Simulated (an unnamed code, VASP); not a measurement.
# BaTe: VASP beside the unnamed code, part 2 of 2

Aim: how closely do two programs agree when they are given the same cell, functional and k mesh? The cell is taken from a series of VASP runs on this material, whose earlier steps may have relaxed, scaled or displaced it; both programs get it as it stands. Other levels of theory on this material are compared in a session of their own.

VASP 6.6.1 and the unnamed code.

So far. Step 2 (VASP: band structure, LDA, spin-orbit coupling): The run ends at a pressure of -2.83 GPa.

## Step 3: unnamed code: band structure, LDA, spin-orbit coupling

Level of this step: the unnamed code beside VASP: Kohn-Sham DFT, plane waves, LDA, spin-orbit coupling (unnamed code).

The unnamed code runs on its fully relativistic PAW (standard-fr) files.

The same cell, functional (in two slightly different forms), mesh and smearing now go to the unnamed code, which takes its cutoff from its data sets.

File input.yaml:

```yaml
crystal:
  lattice:
    - [4.262466, 0.0, 0.0]
    - [0.0, 4.262466, 0.0]
    - [0.0, 0.0, 4.262466]
  atoms:
    - { symbol: Ba, position: [0.0, 0.0, 0.0] }
    - { symbol: Te, position: [0.5, 0.5, 0.5] }
hamiltonian:
  xc: lda
  pseudopotentials: { kind: paw_fr }
magnetization:
  noncollinear: true
  spin_orbit: true
kpoints:
  mp_grid: { grid: [6, 6, 6] }
  band_path:
    path:
      - [0.0, 0.0, 0.0]
      - [0.0, 0.1, 0.0]
      - [0.0, 0.2, 0.0]
      - [0.0, 0.3, 0.0]
      - [0.0, 0.43333, 0.0]
      - [0.0, 0.5, 0.0]
      - [0.1, 0.5, 0.0]
      - [0.2, 0.5, 0.0]
      - [0.33333, 0.5, 0.0]
      - [0.43333, 0.5, 0.0]
      - [0.5, 0.5, 0.0]
      - [0.36667, 0.36667, 0.0]
      - [0.26667, 0.26667, 0.0]
      - [0.16667, 0.16667, 0.0]
      - [0.06667, 0.06667, 0.0]
      - [0.03333, 0.03333, 0.03333]
      - [0.13333, 0.13333, 0.13333]
      - [0.23333, 0.23333, 0.23333]
      - [0.33333, 0.33333, 0.33333]
      - [0.46667, 0.46667, 0.46667]
      - [0.46667, 0.5, 0.46667]
      - [0.36667, 0.5, 0.36667]
      - [0.23333, 0.5, 0.23333]
      - [0.13333, 0.5, 0.13333]
      - [0.03333, 0.5, 0.03333]
      - [0.5, 0.5, 0.03333]
      - [0.5, 0.5, 0.16667]
      - [0.5, 0.5, 0.26667]
      - [0.5, 0.5, 0.36667]
      - [0.5, 0.5, 0.5]
    npoints: 1
scf:
  occupations: { method: gaussian, width: 0.02 }
  n_extra_bands: 14
output:
  forces: true
  stress: true
  eigenvalues: true
  write_density: true
  write_potential: true
  elf: true
  volumetric_format: npy
```

Command:

```
dft run input.yaml --threads 2 --pin off --max-ram 4608MiB --backend cpu --events-out ev --progress --plain --runs-dir out
```

Numbers of over 12 decimals in the logs are rounded to 6 here.

What it wrote:

```text
scf.n_extra_bands = 14 over 26 filled bands (N_el = 26.0): the run solves 40 bands
Engine: dft, x86_64-unknown-linux-gnu
Pseudopotentials: kind: paw_fr
Pseudopotential: Ba, paw_fr, valence charge 10, recommended cutoff 420 eV (normal), Ba.paw#standard-fr
Pseudopotential: Te, paw_fr, valence charge 16, recommended cutoff 420 eV (normal), Te.paw#standard-fr
Functional definition: SPW92
  exchange = slater_x
  correlation = pw_c
non-collinear run that drives no moment, with spin-orbit: no starting moment large enough to seed its density (crystal.atoms[].spin), no starting occupations that ask for one, no magnetisation constraint and no magnetic field, so the semilocal B_xc is pinned to zero
Crystal: 2 atoms, lattice volume = 77.443 Å³
Basis set: ecut = 420 eV, 1503 PW (Γ)
Bands: 40, of which v1, the nominal top of the filled ones, is band 26 counted from 1 (25 counted from 0)
Symmetry: 48 space group operations + 48 with time reversal
Magnetic group: BNS 221.93 (UNI 1595), of the structure as read, at distance tolerance 4.3e-5 Å
k-points: 20 of 216
Projection manifold: j_resolved (fully-relativistic pseudo-atomic orbitals)
Non-local potential: Ba, projectors of the file, l = 0: 3, l = 1: 4, l = 2: 4, l = 3: 4
Non-local potential: Te, projectors of the file, l = 0: 2, l = 1: 4, l = 2: 4, l = 3: 4
PAW form: soft (Blöchl's): semilocal exchange-correlation on the pseudo side does not see the compensation charge
PAW frozen core: Ba, regenerated for the run's functional, and the local potential with it (the file was generated under x = pbe(κ = 0.804, μ = 0.219515), c = pbe(β = 0.066725))
PAW frozen core: Te, regenerated for the run's functional, and the local potential with it (the file was generated under x = pbe(κ = 0.804, μ = 0.219515), c = pbe(β = 0.066725))
PAW one-centre angular grid: Ba, 194 points (default); XC on 64 Gauss nodes
PAW one-centre angular grid: Te, 590 points (default); XC on 64 Gauss nodes
Initial density: superposition of atomic densities (chi_scale 0.1, normalization cell, long waves kept (reshape's long-wave potential 0.00 eV rms))
Initial wavefunctions: pseudopotential atomic-orbital guess
Functional: x = slater, c = lda
SCF iter   1: F=—  HF=-12617.915142 eV  |F-HF|=—  |Δ(HF+E_count)|=         —  Δρ=3.09e-2  dr2=1.77e0  dr2_m=0.00e0 (ungated)  ethr=3.10e-3  |M|=0.00e0 ∫|m|=0.00e0 μB  |m|>n=0.0e0 m-floor=0.0e0 τ_xc=0.0e0  β_m=0.30  ⟨swp⟩=11.9  Hψ=2764  notcnv=0  defer=30
preconditioner: auto → Resta (q_TF=auto, 2.275 Å⁻¹)  ε∞=2.9  [insulator: Δε(μ)=0.071 eV  Ē_g=10.542 eV  σ=0.020 eV  W_gap=0.83  n_scr=18 (ndim 8)  ℏωp=14.6 eV  f_vac=0.000  D(μ)=0.98/eV (n_scr^D=6)  ε∞_Penn≈2.9]
spin=Noncollinear: Resta preconditioning applied to the charge; magnetization (m_x, m_y, m_z) channels mix plain (no charge-response kernel on spin).
SCF iter   2: F=—  HF=-12617.464128 eV  |F-HF|=—  |Δ(HF+E_count)|=   4.51e-1  Δρ=1.81e-2  dr2=5.11e-1  dr2_m=0.00e0 (ungated)  ethr=3.10e-3  |M|=0.00e0 ∫|m|=0.00e0 μB  |m|>n=0.0e0 m-floor=0.0e0 τ_xc=0.0e0  β_m=0.46  ⟨swp⟩=3.5  Hψ=727  notcnv=0  defer=148
SCF iter   3: F=—  HF=-12617.292031 eV  |F-HF|=—  |Δ(HF+E_count)|=   1.72e-1  Δρ=4.96e-3  dr2=2.12e-2  dr2_m=0.00e0 (ungated)  ethr=1.97e-3  |M|=0.00e0 ∫|m|=0.00e0 μB  |m|>n=0.0e0 m-floor=0.0e0 τ_xc=0.0e0  β_m=0.71  ⟨swp⟩=4.2  Hψ=721  notcnv=0  defer=148
SCF iter   4: F=—  HF=-12617.288028 eV  |F-HF|=—  |Δ(HF+E_count)|=   4.00e-3  Δρ=1.02e-3  dr2=1.72e-3  dr2_m=0.00e0 (ungated)  ethr=8.14e-5  |M|=0.00e0 ∫|m|=0.00e0 μB  |m|>n=0.0e0 m-floor=0.0e0 τ_xc=0.0e0  β_m=0.78  ⟨swp⟩=3.1  Hψ=623  notcnv=0  defer=148
SCF iter   5: F=—  HF=-12617.287883 eV  |F-HF|=—  |Δ(HF+E_count)|=   1.45e-4  Δρ=3.19e-4  dr2=1.13e-4  dr2_m=0.00e0 (ungated)  ethr=6.63e-6  |M|=0.00e0 ∫|m|=0.00e0 μB  |m|>n=0.0e0 m-floor=0.0e0 τ_xc=0.0e0  β_m=0.87  ⟨swp⟩=2.0  Hψ=445  notcnv=0  defer=148
SCF iter   6: F=—  HF=-12617.287887 eV  |F-HF|=—  |Δ(HF+E_count)|=   4.50e-6  Δρ=8.39e-5  dr2=9.18e-6  dr2_m=0.00e0 (ungated)  ethr=4.33e-7  |M|=0.00e0 ∫|m|=0.00e0 μB  |m|>n=0.0e0 m-floor=0.0e0 τ_xc=0.0e0  β_m=0.93  ⟨swp⟩=2.1  Hψ=443  notcnv=0  defer=148
SCF iter   7: F=—  HF=-12617.287890 eV  |F-HF|=—  |Δ(HF+E_count)|=   3.20e-6  Δρ=1.01e-5  dr2=9.56e-8  dr2_m=0.00e0 (ungated)  ethr=3.85e-10  |M|=0.00e0 ∫|m|=0.00e0 μB  |m|>n=0.0e0 m-floor=0.0e0 τ_xc=0.0e0  β_m=0.97  ⟨swp⟩=19.9  Hψ=4171  notcnv=0
SCF iter   8: F=-12617.287890 eV  HF=-12617.287890 eV  |F-HF|=1.96e-9  |Δ(HF+E_count)|=   4.82e-9  Δρ=1.27e-6  dr2=3.17e-9  dr2_m=0.00e0 (ungated)  ethr=3.68e-10  |M|=0.00e0 ∫|m|=0.00e0 μB  |m|>n=0.0e0 m-floor=0.0e0 τ_xc=0.0e0  ⟨swp⟩=6.6  Hψ=2040  notcnv=0
SCF 1 converged in 8 iterations: F = -12617.287890 eV  dr2 = 3.17e-9
  greatest PAW one-centre occupation: 0.999 electrons in one spin orbital (limit 2), on the Te atom at site 1 (counted from 0), in its partial waves of l = 2
NSCF: frozen V_eff on 30 k-points
SCF converged after 8 iterations
Magnetization: |M| = 0.0000 μB,  M = (+0.0000, +0.0000, +0.0000) μB
Absolute magnetization: 0.0000 μB (∫|m|)
  site 0: m = (+0.0000, +0.0000, +0.0000) μB, |m| = 0.0000 μB  (R = 1.52 Å)
  site 1: m = (+0.0000, +0.0000, +0.0000) μB, |m| = 0.0000 μB  (R = 1.52 Å)
Free energy (F): -12617.287890 eV
Harris-Foulkes:  -12617.287890 eV  (|F-HF|=1.96e-9)
Internal energy: -12617.287890 eV  (E = F + TS)
E sigma→0 (E₀):  -12617.287890 eV
Fermi energy:    8.480239 eV
--- Per-component energies (eV) ---
  E_band       = -308.650934
  E_kinetic    = 350.381315
  E_local      = -1685.293676  (includes V_loc(G=0)·N_el)
  E_nonlocal   = -244.142727
  E_hartree    = 967.219481
  E_xc         = -291.261970
  E_vxc        = -241.327050  (∫ρ·V_xc dr)
  E_paw        = -9575.553600  (= ΣΔE_a)
  E_vpaw       = -422.706903  (= ΣTr[D̂ρ^β])
  E_aug_tail   = -0.000220  (compensation charges beyond the density's cutoff)
  E_ewald      = -2139.605768
  E_core_change = 0.969274  (= ΣΔE_core)
  E_smearing   = -0.000000  (= −TS)
  E_closure    = 0.000000  (closes the sum)
  Σ components = -12617.287890   (vs F -12617.287890, Δ=0.00e0)
--- Forces (eV/Å), atoms counted from 1 ---
  atom   1  Ba    -0.00000000     0.00000000     0.00000000
  atom   2  Te     0.00000000    -0.00000000     0.00000000
  max |Σ_I F_I| component: 5.78e-30 eV/Å
--- Stress (GPa, compression-positive) ---
       -3.292953       0.000000       0.000000
        0.000000      -3.292953       0.000000
        0.000000       0.000000      -3.292953
  P = ⅓ Tr σ = -3.2930 GPa (-32.930 kbar)
--- Band table (eV; the first three rows and the last of 20) ---
  k-point 0: bands = [... 22 lower, 8.0244, 8.0244, 8.0244, 8.0244, 8.8494, 8.8494, 8.8494, 8.8494, ... 10 higher]
  k-point 1: bands = [... 22 lower, 7.4262, 7.4262, 7.8875, 7.8875, 8.9975, 8.9975, 9.6623, 9.6623, ... 10 higher]
  k-point 2: bands = [... 22 lower, 7.1455, 7.1455, 7.6213, 7.6213, 9.3695, 9.3695, 11.2312, 11.2312, ... 10 higher]
  k-point 19: bands = [... 22 lower, 5.3964, 5.3964, 5.3964, 5.3964, 12.3465, 12.3465, 12.9109, 12.9109, ... 10 higher]
```

It took 8.7 s on 2 threads of Intel Xeon Platinum 8375C at 2.90GHz (Ice Lake), shared host; peak memory 0.62 GiB; 17 s of CPU time.

The column dr2 measures how far the density is from self-consistency, as an energy; F and HF (Harris–Foulkes) agree once it is small.

## Step 4: Differences

Known differences besides the potentials themselves: spin-orbit coupling enters by fully relativistic files in the unnamed code and inside the spheres in VASP; the two LDA forms differ slightly; the data sets hold 26 valence electrons in the unnamed code (fully relativistic PAW (standard-fr) files) and 16 in VASP; the cutoff is 420 eV in the unnamed code and 400 eV in VASP; VASP's log shows a relativistic correction to its local exchange, the unnamed code's none. Total energies have different zeros and are not compared.

Both answers:

```
                     quantity  unnamed  VASP  difference
               pressure (GPa)   -3.29  -2.83       -0.46
gap over the path points (eV)   0.739  0.624      +0.114
```

Levels at points of the path, from each program's valence-band top (eV; 6 filled, then empty):

| k (reciprocal lattice) | unnamed code | VASP |
| --- | --- | --- |
| 0.000 0.000 0.000 | -1.00 -1.00 -0.09 -0.09 -0.09 -0.09 0.74 0.74 0.74 0.74 2.16 2.16 | -1.02 -1.02 -0.12 -0.12 -0.12 -0.12 0.62 0.62 0.62 0.62 2.10 2.10 |
| 0.000 0.100 0.000 | -1.24 -1.24 -0.47 -0.47 -0.14 -0.14 0.79 0.79 1.12 1.12 2.62 2.62 | -1.27 -1.27 -0.51 -0.51 -0.18 -0.18 0.68 0.68 1.03 1.03 2.57 2.57 |
| 0.000 0.200 0.000 | -1.96 -1.96 -0.76 -0.76 -0.28 -0.28 0.95 0.95 1.81 1.81 3.54 3.54 | -2.02 -2.02 -0.80 -0.80 -0.33 -0.33 0.84 0.84 1.74 1.74 3.49 3.49 |
| 0.000 0.300 0.000 | -2.70 -2.70 -0.92 -0.92 -0.44 -0.44 1.18 1.18 2.76 2.76 4.40 4.40 | -2.77 -2.77 -0.98 -0.98 -0.51 -0.51 1.06 1.06 2.71 2.71 4.34 4.34 |
| 0.000 0.433 0.000 | -3.33 -3.33 -1.05 -1.05 -0.60 -0.60 1.46 1.46 4.24 4.24 4.41 4.41 | -3.40 -3.40 -1.12 -1.12 -0.68 -0.68 1.35 1.35 4.21 4.21 4.82 4.82 |
| 0.000 0.500 0.000 | -3.41 -3.41 -1.07 -1.07 -0.62 -0.62 1.51 1.51 4.31 4.31 4.76 4.76 | -3.49 -3.49 -1.14 -1.14 -0.70 -0.70 1.39 1.39 4.77 4.77 4.78 4.78 |
| 0.100 0.500 0.000 | -3.31 -3.31 -1.14 -1.14 -0.65 -0.65 1.59 1.59 4.23 4.23 4.54 4.54 | -3.38 -3.38 -1.21 -1.21 -0.73 -0.73 1.48 1.48 4.20 4.20 4.47 4.47 |
| 0.200 0.500 0.000 | -3.02 -3.02 -1.41 -1.41 -0.56 -0.56 1.70 1.70 3.56 3.56 3.90 3.90 | -3.09 -3.09 -1.47 -1.47 -0.63 -0.63 1.59 1.59 3.48 3.48 3.82 3.82 |
| 0.333 0.500 0.000 | -2.50 -2.50 -1.80 -1.80 -0.27 -0.27 1.39 1.39 2.84 2.84 3.24 3.24 | -2.56 -2.56 -1.86 -1.86 -0.30 -0.30 1.29 1.29 2.75 2.75 3.14 3.14 |
| 0.433 0.500 0.000 | -2.24 -2.24 -1.91 -1.91 -0.05 -0.05 1.00 1.00 2.54 2.54 2.98 2.98 | -2.28 -2.28 -1.98 -1.98 -0.06 -0.06 0.90 0.90 2.44 2.44 2.86 2.86 |

Among the levels compared at these points, filled levels agree within 90 meV and empty ones within 462 meV.

## Step 5: What the set-up changes

Further runs change the set-up of one program: the unnamed code's method, potentials or start, or VASP's data sets, cutoff or form of LDA. The table gives the unnamed code less VASP for each quantity, since a change that brings one quantity closer may part another.

```
                                    run  pressure (GPa)  gap over the path points (eV)
                               as above           -0.46                           0.11
                   cores kept as stored           -0.45                           0.11
The unnamed code's larger PAW set (cutoff 430 eV)           -0.46                           0.11
```

Wall times of the further runs, in the table's order: the unnamed code 8 s and the unnamed code 10 s, on 2 threads of Intel Xeon Platinum 8375C at 2.90GHz (Ice Lake), shared host.

## Step 6: What came out

```
difference in gap over the path points (band structure, LDA, spin-orbit coupling) : 0.11 eV
```

The difference in gap over the path points is 0.11 eV (band structure, LDA, spin-orbit coupling), beyond the 0.08 eV picked in this series as the mark of a large difference. For band structure, LDA, spin-orbit coupling, no further run moves any of the tabulated differences by more than a quarter of its size. 14 further runs of this series are not shown here. Such differences can come from data sets, numerical settings and the points named under the comparisons, not from the functional's error against experiment.

[Lines on the potential files, build, host, timing and source positions are cut from VASP's logs without a mark.]

[Logs are printed without paths, hosts, clocks, repeated set-up lines and the standing remarks that a program may print on its own settings, such as how far it seeks lower states.]

[Hosts, paths, dates, database ids (printed as entryN), source tags and the programs' standing remarks are cut or masked in the printed files.]
